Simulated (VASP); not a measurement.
# CaO: formation energy of interstitial H, part 2 of 3

How easily does interstitial H form in CaO? The host is relaxed first, then a supercell is run with and without the defect. The start is a computed cell from the Materials Project.

VASP 6.6.1, plane waves and PAW; the level of theory is named at each step.

So far. Step 7 (Relaxing the atoms): The run ended after 4 ionic steps, 0.013 eV below its first step, once the forces on the free atoms met EDIFFG = -0.03. Step 7 (Relaxing the atoms): Energy at zero smearing: -10.25299 eV.

### 9. Going on with the relaxation

The relaxation goes on from where it stopped.

This cell carries charge +1, set by NELECT and balanced by a uniform background.

Contents of INCAR:

```
SYSTEM = Ca27HO27
PREC = Normal
ENCUT = 400
EDIFF = 1E-05
NELM = 120
ISMEAR = 0
SIGMA = 0.05
LREAL = Auto
ALGO = Fast
GGA = PS
NELECT = 378
LORBIT = 11
LWAVE = True
LCHARG = .TRUE.
KPAR = 4
NCORE = 2
IBRION = 2
NSW = 50
ISIF = 2
EDIFFG = -0.03
POTIM = 0.25
MAXMIX = 40
ISYM = 0
```

Contents of POSCAR:

```
Ca27HO27
1.0
    0.0000000000      7.1447265366      7.1447265366
    7.1447265366      0.0000000000      7.1447265366
    7.1447265366      7.1447265366      0.0000000000
Ca O H
27 27 1
Direct
    0.9996746321      0.9990960954      0.0045774555
    0.9918831401      0.9931720058      0.3414430743
    0.9998764903      0.9996616393      0.6671427716
    0.9862433919      0.3528272457      0.9909460404
    0.9949561793      0.3374026402      0.3372057990
    0.9985247298      0.3336079043      0.6669899611
    0.9997908812      0.6692580969      0.9982375231
    0.0007995831      0.6653483999      0.3336233420
    0.0004416500      0.6677403464      0.6664279538
    0.3508421833      0.9862111586      0.9932919734
    0.3375599864      0.9947128746      0.3371318726
    0.3348247912      0.9973144334      0.6666471091
    0.3375757229      0.3383026364      0.9933117130
    0.3336606670      0.3337499373      0.3323908070
    0.3346476087      0.3338742998      0.6667531742
    0.3333863867      0.6662365824      0.0002972970
    0.3338579267      0.6650177358      0.3342483952
    0.3332321959      0.6670280766      0.6654884001
    0.6695574700      0.9993926978      0.9982149339
    0.6660646475      0.0009187138      0.3323298566
    0.6680037581      0.0001668508      0.6664418884
    0.6663788014      0.3335389286      0.9995622633
    0.6654063497      0.3336486697      0.3334273681
    0.6672450073      0.3332980767      0.6651287330
    0.6677813020      0.6682216042      0.9986937515
    0.6671423658      0.6665065100      0.3321178554
    0.6672533455      0.6669290096      0.6652651381
    0.1458186452      0.1486984796      0.1430819000
    0.1659417078      0.1660973569      0.4990166663
    0.1580783755      0.1576659161      0.8654833016
    0.1664764429      0.4981132158      0.1642489673
    0.1658705219      0.4973872632      0.5039391747
    0.1677638756      0.4992572161      0.8325958399
    0.1657475753      0.8380742098      0.1676762001
    0.1691356825      0.8343884970      0.4983740212
    0.1699841842      0.8317700922      0.8314343033
    0.4974580722      0.1654758344      0.1648081554
    0.4989283860      0.1658293872      0.5028942567
    0.5002572937      0.1679802552      0.8326465165
    0.5009711654      0.5023055207      0.1639696348
    0.4979332713      0.4971148037      0.4991571197
    0.4977463641      0.4986883140      0.8376770702
    0.5007888991      0.8332840430      0.1684627516
    0.4972472266      0.8396067874      0.4975753128
    0.5007710701      0.8314325613      0.8316047290
    0.8391383456      0.1670194063      0.1643418035
    0.8344741085      0.1684873324      0.4977213336
    0.8331382869      0.1693645011      0.8302425427
    0.8331923869      0.5001012077      0.1686363148
    0.8399155449      0.4964625212      0.4986546035
    0.8334693140      0.5005666761      0.8300520500
    0.8313991605      0.8308222930      0.1693713654
    0.8306192907      0.8315141893      0.5006705449
    0.8335995012      0.8339111564      0.8322725470
    0.1151138476      0.1189033027      0.0800417330
```

Contents of KPOINTS:

```
Automatic mesh
0
Gamma
2 2 2
0 0 0
```

PAW data sets: Ca_pv, O and H (PBE family, release 64).

The run is started by

```console
> mpirun -np 8 vasp_std
```

The job ended after 50 min (8 MPI ranks of AMD EPYC 7R43, shared host; peak memory 4.5 GiB).

Step by step (22 of 36):

| step | energy less that of the first step (eV) | largest force (eV/Å) |
| --- | --- | --- |
| 1 | 0.0000 | 1.1164 |
| 3 | -0.3299 | 1.7053 |
| 4 | -0.3467 | 1.9088 |
| 6 | -0.4315 | 1.0944 |
| 8 | -0.5436 | 0.4537 |
| 9 | -0.4884 | 0.7842 |
| 11 | -0.5974 | 0.2612 |
| 13 | -0.6505 | 0.6246 |
| 14 | -0.6534 | 0.8882 |
| 16 | -0.6728 | 0.1268 |
| 18 | -0.6729 | 0.1030 |
| 19 | -0.6746 | 0.0932 |
| 21 | -0.6820 | 0.1697 |
| 23 | -0.6832 | 0.1704 |
| 24 | -0.6849 | 0.1262 |
| 26 | -0.6854 | 0.0865 |
| 28 | -0.6867 | 0.1035 |
| 29 | -0.6868 | 0.1865 |
| 31 | -0.6876 | 0.0523 |
| 33 | -0.6878 | 0.0516 |
| 34 | -0.6881 | 0.0564 |
| 36 | -0.6887 | 0.0431 |

The atoms that moved most (Å):

| atom | dx | dy | dz | length |
| --- | --- | --- | --- | --- |
| H55 | 0.345 | 0.373 | 0.154 | 0.531 |
| O28 | 0.268 | 0.289 | 0.250 | 0.467 |
| O30 | -0.120 | -0.123 | 0.123 | 0.211 |
| Ca2 | 0.020 | 0.030 | -0.056 | 0.067 |
| O50 | 0.012 | -0.048 | -0.030 | 0.058 |
| Ca10 | -0.042 | -0.036 | 0.010 | 0.057 |
| O44 | -0.039 | 0.014 | -0.034 | 0.053 |
| O42 | -0.034 | -0.027 | 0.006 | 0.044 |

The run met its time limit with a largest force of 0.04 eV/Å at its last finished step, short of the threshold. The session uses it under a looser, picked bar, without proof that a minimum is near.

### 10. Relax the defect, with spin

This step: PBEsol, spin-polarised, with small moments to start from; plane waves and PAW (Ca_pv, O, H) (VASP 6.6.1).

The run without spin left next to no gap between filled and empty levels, or none was read from it, so the cell relaxes again with spin allowed, from small moments on four atoms at or near the defect.

This cell carries charge +1, set by NELECT and balanced by a uniform background.

Contents of INCAR:

```
SYSTEM = Ca27HO27
PREC = Normal
ENCUT = 400
EDIFF = 1E-05
NELM = 120
ISMEAR = 0
SIGMA = 0.05
LREAL = Auto
ALGO = Fast
GGA = PS
NELECT = 378
ISPIN = 2
MAGMOM = 0 0.6 0 0 0 0 0 0 0 0 0 0 0 0 0 0 0 0 0 0 0 0 0 0 0 0 0 0.6 0 0 0 0 0 0 0 0 0 0 0 0 0 0 0 0 0 0.6 0 0 0 0 0 0 0 0 0.6
LORBIT = 11
LWAVE = True
LCHARG = .FALSE.
KPAR = 4
NCORE = 2
IBRION = 2
NSW = 40
ISIF = 2
EDIFFG = -0.03
POTIM = 0.4
MAXMIX = 40
ISYM = 0
```

Contents of POSCAR:

```
Ca27HO27
1.0
    0.0000000000      7.1447265366      7.1447265366
    7.1447265366      0.0000000000      7.1447265366
    7.1447265366      7.1447265366      0.0000000000
Ca O H
27 27 1
Direct
    0.0009290327      0.0008439364      0.0005323977
    0.9886293373      0.9885656115      0.3488422029
    0.9993786980      0.9993017573      0.6676690093
    0.9865632018      0.3519429106      0.9870859364
    0.9936201821      0.3370016639      0.3364469012
    0.9995754524      0.3323669374      0.6648051962
    0.9992693555      0.6683029165      0.9989083170
    0.9997949760      0.6651975078      0.3319292092
    0.9998356656      0.6664633374      0.6650748251
    0.3520292839      0.9864888127      0.9870785527
    0.3370743139      0.9935442282      0.3364583305
    0.3324571551      0.9994903727      0.6647779486
    0.3368286189      0.3367444020      0.9933388208
    0.3325702977      0.3324986413      0.3323859278
    0.3328000569      0.3327192807      0.6658067917
    0.3323782480      0.6648778477      0.9992645353
    0.3330195930      0.6653554063      0.3327556402
    0.3321684391      0.6660639196      0.6657783562
    0.6683796944      0.9992043618      0.9989045613
    0.6652512757      0.9997440647      0.3319057254
    0.6665572407      0.9997601722      0.6650543004
    0.6649552420      0.3323077678      0.9992562790
    0.6654238903      0.3329495973      0.3327423029
    0.6661309263      0.3321085547      0.6657707294
    0.6660366534      0.6659395533      0.9993580282
    0.6661410344      0.6660944352      0.3318428624
    0.6655862756      0.6655159091      0.6648231285
    0.1647917087      0.1647322855      0.1645966064
    0.1658832155      0.1658234300      0.4969002956
    0.1665243136      0.1664137651      0.8398786263
    0.1659040600      0.4970706233      0.1654661852
    0.1652890369      0.4991993140      0.4994242022
    0.1649025863      0.4997729260      0.8331018669
    0.1670539306      0.8381329076      0.1660037809
    0.1652445393      0.8334733786      0.4990680932
    0.1669339664      0.8333013837      0.8328256581
    0.4971149886      0.1658373639      0.1654698273
    0.4992981867      0.1652135872      0.4994032541
    0.4998694357      0.1648223904      0.8330866329
    0.4995013155      0.4994564753      0.1649450798
    0.4995852450      0.4995093070      0.4994605900
    0.4986209972      0.4985851041      0.8330190080
    0.4998723028      0.8330893731      0.1648400361
    0.4985759881      0.8335484574      0.4982324588
    0.5014816876      0.8306984182      0.8302305783
    0.8381855951      0.1669834233      0.1659976351
    0.8335174105      0.1651935798      0.4990728897
    0.8333884781      0.1668525838      0.8328116029
    0.8331605227      0.4997859852      0.1648392157
    0.8336388115      0.4984882770      0.4982504878
    0.8307973034      0.5013932569      0.8302304146
    0.8332692345      0.8331959477      0.1666182847
    0.8314763823      0.8314196919      0.5000641388
    0.8324541208      0.8323902056      0.8320742947
    0.1278702360      0.1277281619      0.1194786496
```

KPOINTS is that of step 9.

The run is started by

```console
> mpirun -np 8 vasp_std
```

The job ended after 23 min (8 MPI ranks; peak memory 6.2 GiB; 2.9 h of CPU time).

The steps of the relaxation:

| step | energy less that of the first step (eV) | largest force (eV/Å) |
| --- | --- | --- |
| 1 | 0.0000 | 0.0439 |
| 2 | -0.0002 | 0.0474 |
| 3 | -0.0003 | 0.0599 |
| 4 | -0.0004 | 0.0387 |
| 5 | -0.0004 | 0.0810 |
| 6 | -0.0005 | 0.0730 |
| 7 | -0.0006 | 0.0756 |
| 8 | -0.0009 | 0.0788 |
| 9 | -0.0010 | 0.0860 |
| 10 | -0.0012 | 0.0709 |
| 11 | -0.0012 | 0.0285 |

The atoms that moved most (Å):

| atom | dx | dy | dz | length |
| --- | --- | --- | --- | --- |
| H55 | 0.010 | 0.009 | -0.025 | 0.029 |
| Ca2 | 0.002 | 0.001 | -0.009 | 0.009 |
| O30 | -0.005 | -0.006 | 0.001 | 0.008 |
| O53 | 0.000 | 0.000 | -0.008 | 0.008 |
| O46 | -0.001 | 0.004 | 0.004 | 0.006 |
| O34 | 0.004 | -0.001 | 0.004 | 0.006 |
| Ca4 | -0.005 | 0.003 | -0.001 | 0.006 |
| Ca10 | 0.003 | -0.005 | -0.001 | 0.006 |

This step gave:

```
electronic cycles   : 57
electrons           : 378
free energy (TOTEN) : -370.3714 eV
Fermi energy        : 3.035 eV
```

The spin moment in the PAW sphere vanishes on all atoms.

The run ended after 11 ionic steps, 0.001 eV below its first step, once the forces on the free atoms met EDIFFG = -0.03.

After the relaxation H lies 1.03 Å from the centre of its site, and its nearest atoms are 1 O at 0.98 Å.

### 11. Relaxing the defect, spin collinear, charge 0

Contents of INCAR:

```
SYSTEM = Ca27HO27
PREC = Normal
ENCUT = 400
EDIFF = 1E-05
NELM = 120
ISMEAR = 0
SIGMA = 0.05
LREAL = Auto
ALGO = Fast
GGA = PS
ISPIN = 2
MAGMOM = 0.6 0 0 0 0 0 0 0 0 0 0 0 0 0 0 0 0 0 0 0 0 0 0 0 0 0 0 0.6 0 0 0 0 0 0.6 0 0 0 0 0 0 0 0 0 0 0 0 0 0 0 0 0 0 0 0 0.6
LORBIT = 11
LWAVE = True
LCHARG = .FALSE.
KPAR = 4
NCORE = 2
IBRION = 2
NSW = 50
ISIF = 2
EDIFFG = -0.03
POTIM = 0.4
MAXMIX = 40
ISYM = 0
```

Contents of POSCAR:

```
Ca27HO27
1.0
    0.0000000000      7.1447265366      7.1447265366
    7.1447265366      0.0000000000      7.1447265366
    7.1447265366      7.1447265366      0.0000000000
Ca O H
27 27 1
Direct
    0.0016931500      0.9996943300      0.0017567500
    0.0055738100      0.9963004800      0.3315610300
    0.0000000000      0.0000000000      0.6666666700
    0.0005899500      0.3350389800      0.9995293900
    0.0000000000      0.3333333300      0.3333333300
    0.0000000000      0.3333333300      0.6666666700
    0.0000000000      0.6666666700      0.0000000000
    0.0000000000      0.6666666700      0.3333333300
    0.0000000000      0.6666666700      0.6666666700
    0.3351244900      0.9991213600      0.9991059100
    0.3333333300      0.0000000000      0.3333333300
    0.3333333300      0.0000000000      0.6666666700
    0.3333333300      0.3333333300      0.0000000000
    0.3333333300      0.3333333300      0.3333333300
    0.3333333300      0.3333333300      0.6666666700
    0.3333333300      0.6666666700      0.0000000000
    0.3333333300      0.6666666700      0.3333333300
    0.3333333300      0.6666666700      0.6666666700
    0.6666666700      0.0000000000      0.0000000000
    0.6666666700      0.0000000000      0.3333333300
    0.6666666700      0.0000000000      0.6666666700
    0.6666666700      0.3333333300      0.0000000000
    0.6666666700      0.3333333300      0.3333333300
    0.6666666700      0.3333333300      0.6666666700
    0.6666666700      0.6666666700      0.0000000000
    0.6666666700      0.6666666700      0.3333333300
    0.6666666700      0.6666666700      0.6666666700
    0.1603270700      0.1679878900      0.1661584900
    0.1666666700      0.1666666700      0.5000000000
    0.1685877200      0.1667124000      0.8332832000
    0.1666666700      0.5000000000      0.1666666700
    0.1666666700      0.5000000000      0.5000000000
    0.1666666700      0.5000000000      0.8333333300
    0.1664112700      0.8372100500      0.1641874000
    0.1666666700      0.8333333300      0.5000000000
    0.1666666700      0.8333333300      0.8333333300
    0.5000000000      0.1666666700      0.1666666700
    0.5000000000      0.1666666700      0.5000000000
    0.5000000000      0.1666666700      0.8333333300
    0.5000000000      0.5000000000      0.1666666700
    0.5000000000      0.5000000000      0.5000000000
    0.5000000000      0.5000000000      0.8333333300
    0.5000000000      0.8333333300      0.1666666700
    0.5000000000      0.8333333300      0.5000000000
    0.5000000000      0.8333333300      0.8333333300
    0.8324399000      0.1635694600      0.1662171800
    0.8333333300      0.1666666700      0.5000000000
    0.8333333300      0.1666666700      0.8333333300
    0.8333333300      0.5000000000      0.1666666700
    0.8333333300      0.5000000000      0.5000000000
    0.8333333300      0.5000000000      0.8333333300
    0.8333333300      0.8333333300      0.1666666700
    0.8333333300      0.8333333300      0.5000000000
    0.8333333300      0.8333333300      0.8333333300
    0.0866106100      0.0829959200      0.0810281500
```

KPOINTS is that of step 10.

The run is started by

```console
> mpirun -np 8 vasp_std
```

The job ended after 27 min (8 MPI ranks; peak memory 6.3 GiB).

Step by step:

| step | energy less that of the first step (eV) | largest force (eV/Å) |
| --- | --- | --- |
| 1 | 0.0000 | 1.0211 |
| 2 | -0.1189 | 0.6424 |
| 3 | -0.1701 | 0.2240 |
| 4 | -0.1952 | 0.0963 |
| 5 | -0.1967 | 0.0648 |
| 6 | -0.1985 | 0.0432 |
| 7 | -0.1990 | 0.0285 |

The atoms that moved most (Å):

| atom | dx | dy | dz | length |
| --- | --- | --- | --- | --- |
| O28 | 0.038 | 0.087 | 0.077 | 0.122 |
| O34 | -0.055 | 0.062 | -0.065 | 0.106 |
| O30 | -0.043 | -0.055 | 0.031 | 0.077 |
| O46 | 0.061 | -0.033 | -0.017 | 0.072 |
| Ca2 | 0.051 | -0.010 | -0.030 | 0.060 |
| Ca1 | -0.028 | -0.041 | -0.026 | 0.056 |
| Ca10 | -0.012 | 0.015 | 0.018 | 0.026 |
| Ca4 | 0.011 | -0.022 | 0.003 | 0.025 |

Numbers from this step:

```
electronic cycles                                 : 84
electrons                                         : 379
free energy (TOTEN)                               : -364.0240 eV
Fermi energy                                      : 4.129 eV
moment of the cell, from the last line of the log : 1 μB
```

Spin moment in the PAW sphere by element, in μB:

| element | atoms | mean | spread (r.m.s.) | least | largest |
| --- | --- | --- | --- | --- | --- |
| Ca | 27 | 0.006 | 0.009 | 0.000 | 0.027 |
| O | 27 | 0.014 | 0.032 | 0.000 | 0.093 |
| H | 1 | 0.237 | 0.000 | 0.237 | 0.237 |

The atoms nearest the centre:

| atom | distance (Å) | spin moment in the PAW sphere (μB) |
| --- | --- | --- |
| H55 | 0.02 | 0.237 |
| Ca2 | 2.09 | 0.025 |
| Ca1 | 2.09 | 0.025 |
| Ca4 | 2.10 | 0.026 |
| Ca10 | 2.10 | 0.027 |
| O28 | 2.13 | 0.093 |
| O46 | 2.13 | 0.087 |
| O34 | 2.14 | 0.090 |
| O30 | 2.14 | 0.093 |
| O47 | 3.95 | 0.000 |
| O48 | 3.95 | 0.000 |
| O53 | 3.95 | 0.000 |
| O52 | 3.95 | 0.000 |
| O51 | 3.95 | 0.000 |

The run ended after 7 ionic steps, 0.199 eV below its first step, once the forces on the free atoms met EDIFFG = -0.03.

After the relaxation H lies 0.02 Å from the centre of its site, and its nearest atoms are 4 Ca and 4 O at 2.09 to 2.15 Å.

### 12. Partial density of one level, spin collinear, charge 0

Band 190 lies 2.00 eV above the host's valence-band top and is empty at this k-point in the spin channel listed (the density written holds both channels); by the alignment of the summary it is the level farthest from both edges.

Contents of INCAR:

```
SYSTEM = Ca27HO27
PREC = Normal
ENCUT = 400
EDIFF = 1E-05
NELM = 120
ISMEAR = 0
SIGMA = 0.05
LREAL = Auto
ALGO = Fast
GGA = PS
ISPIN = 2
MAGMOM = 0.6 0 0 0 0 0 0 0 0 0 0 0 0 0 0 0 0 0 0 0 0 0 0 0 0 0 0 0.6 0 0 0 0 0 0.6 0 0 0 0 0 0 0 0 0 0 0 0 0 0 0 0 0 0 0 0 0.6
LWAVE = .FALSE.
LCHARG = .FALSE.
ISYM = 0
ISTART = 1
LPARD = .TRUE.
IBAND = 190
KPUSE = 1
LSEPB = .FALSE.
LSEPK = .FALSE.
NBANDS = 228
```

Contents of POSCAR:

```
Ca27HO27
1.0
    0.0000000000      7.1447265366      7.1447265366
    7.1447265366      0.0000000000      7.1447265366
    7.1447265366      7.1447265366      0.0000000000
Ca O H
27 27 1
Direct
    0.9989890077      0.9987719452      0.9987283452
    0.9991914040      0.9984861802      0.3365241004
    0.0001284889      0.0000846943      0.6664875541
    0.9985128537      0.3375368414      0.9985052629
    0.9997387874      0.3337368876      0.3338633007
    0.9999995606      0.3338118716      0.6657606362
    0.0000413207      0.6666793418      0.0000723549
    0.0001140926      0.6657608149      0.3337069604
    0.0000861333      0.6666622762      0.6665199822
    0.3382793353      0.9984958095      0.9981181996
    0.3335791877      0.0000596151      0.3336439410
    0.3339095683      0.9999574418      0.6657051996
    0.3335668819      0.3337384933      0.0000042800
    0.3332823338      0.3332659461      0.3333005464
    0.3339842381      0.3338177051      0.6657251268
    0.3338885860      0.6658631405      0.9998839609
    0.3339960260      0.6658492847      0.3335340065
    0.3334320870      0.6666923863      0.6665630253
    0.6667963000      0.0001186004      0.0000001038
    0.6658707534      0.9996896236      0.3337584959
    0.6670483931      0.9999504880      0.6663526276
    0.6658011003      0.3336194601      0.9998591578
    0.6661549210      0.3333567595      0.3336083310
    0.6667217627      0.3333876203      0.6666722335
    0.6667626906      0.6665860534      0.9999505627
    0.6666472792      0.6666143035      0.3334209724
    0.6667331831      0.6665180875      0.6666313967
    0.1691074078      0.1699186797      0.1695762536
    0.1664886848      0.1665016603      0.5001344773
    0.1699635384      0.1697429538      0.8242096981
    0.1664978086      0.5001468551      0.1664781959
    0.1665800315      0.5001955720      0.5000628095
    0.1665566474      0.5003696168      0.8332145112
    0.1700551052      0.8244405525      0.1692155272
    0.1667713521      0.8331351870      0.5001597077
    0.1666724635      0.8332521039      0.8331888267
    0.4998761626      0.1664864440      0.1664969179
    0.5003533941      0.1664611413      0.5000188233
    0.5005394347      0.1666760559      0.8331263744
    0.5003855263      0.4999342380      0.1664799310
    0.5003858621      0.4999787790      0.4999786565
    0.5000447285      0.5000741411      0.8329477227
    0.5004128321      0.8333572658      0.1665236062
    0.5000268933      0.8329574739      0.5001028095
    0.5005484875      0.8331445346      0.8329390860
    0.8246201709      0.1690404365      0.1693507818
    0.8333406968      0.1664320440      0.5001170260
    0.8334648743      0.1665939355      0.8331448871
    0.8330816280      0.5002778244      0.1665851469
    0.8329633077      0.5001575274      0.5001142321
    0.8331817788      0.5001702534      0.8332709190
    0.8334060016      0.8331223075      0.1665847864
    0.8333935603      0.8330746289      0.5001372552
    0.8333988011      0.8333540206      0.8333281404
    0.0853178437      0.0838562952      0.0817730562
```

KPOINTS is that of step 11.

The WAVECAR or CHGCAR of an earlier step is read.

The run is started by

```console
> mpirun -np 8 vasp_std
```

Elapsed: 12 s, on 8 MPI ranks.

Partial charge density in the ac plane at fractional y = 0.084, through the centre, with atoms of H within 0.45 Å of it. It is the smooth field of the valence electrons, not physical close to the nuclei.

Ten steps, logarithmic in the rise over the least value, from '0' (0.00 × 1e-1 Å⁻³) to '9' (8.37 × 1e-1 Å⁻³), each cell a mean:
```
0122221001000000000000000000
0000110001000000000000000000
0001232100000000000000000000
0000121100000000000000000000
0000000000000000000000000000
0000000000000000000000000000
0000000100000000000000000000
0000000000000000000000000000
0000000000000000000000000000
0000000000000000000000000000
0000000000000000000000000000
0000000000000000000000000000
0000000000000000000000000000
0000000000000000000000000000
0000000000000000000000000000
0000000000000000000000000000
0000000000000000000000000000
0001000100000000000011001000
3211220000000000000000012101
4542232000000000000000013202
6775212100000000000000001202
5898620000000000000000000002
4799742000000000000000000001
2466642000000000000000000000
```
Columns run along a (10.1 Å), rows up along c (10.1 Å). Atoms in or near the plane, at fractional coordinates: H at (0.09, 0.08).

(Continued in part 3 of 3.)

[Lines on the potential files, build, host, timing and source positions are cut from VASP's logs without a mark.]

[Logs are printed without paths, hosts, clocks, repeated set-up lines and the standing remarks that a program may print on its own settings, such as how far it seeks lower states.]

[Hosts, paths, dates, database ids (printed as entryN), source tags and the programs' standing remarks are cut or masked in the printed files.]

[In band tables of VASP the shares of atoms and orbitals are scaled to a sum of 1 inside the atoms' spheres.]

[Runs that stopped without an error message from VASP are left out.]
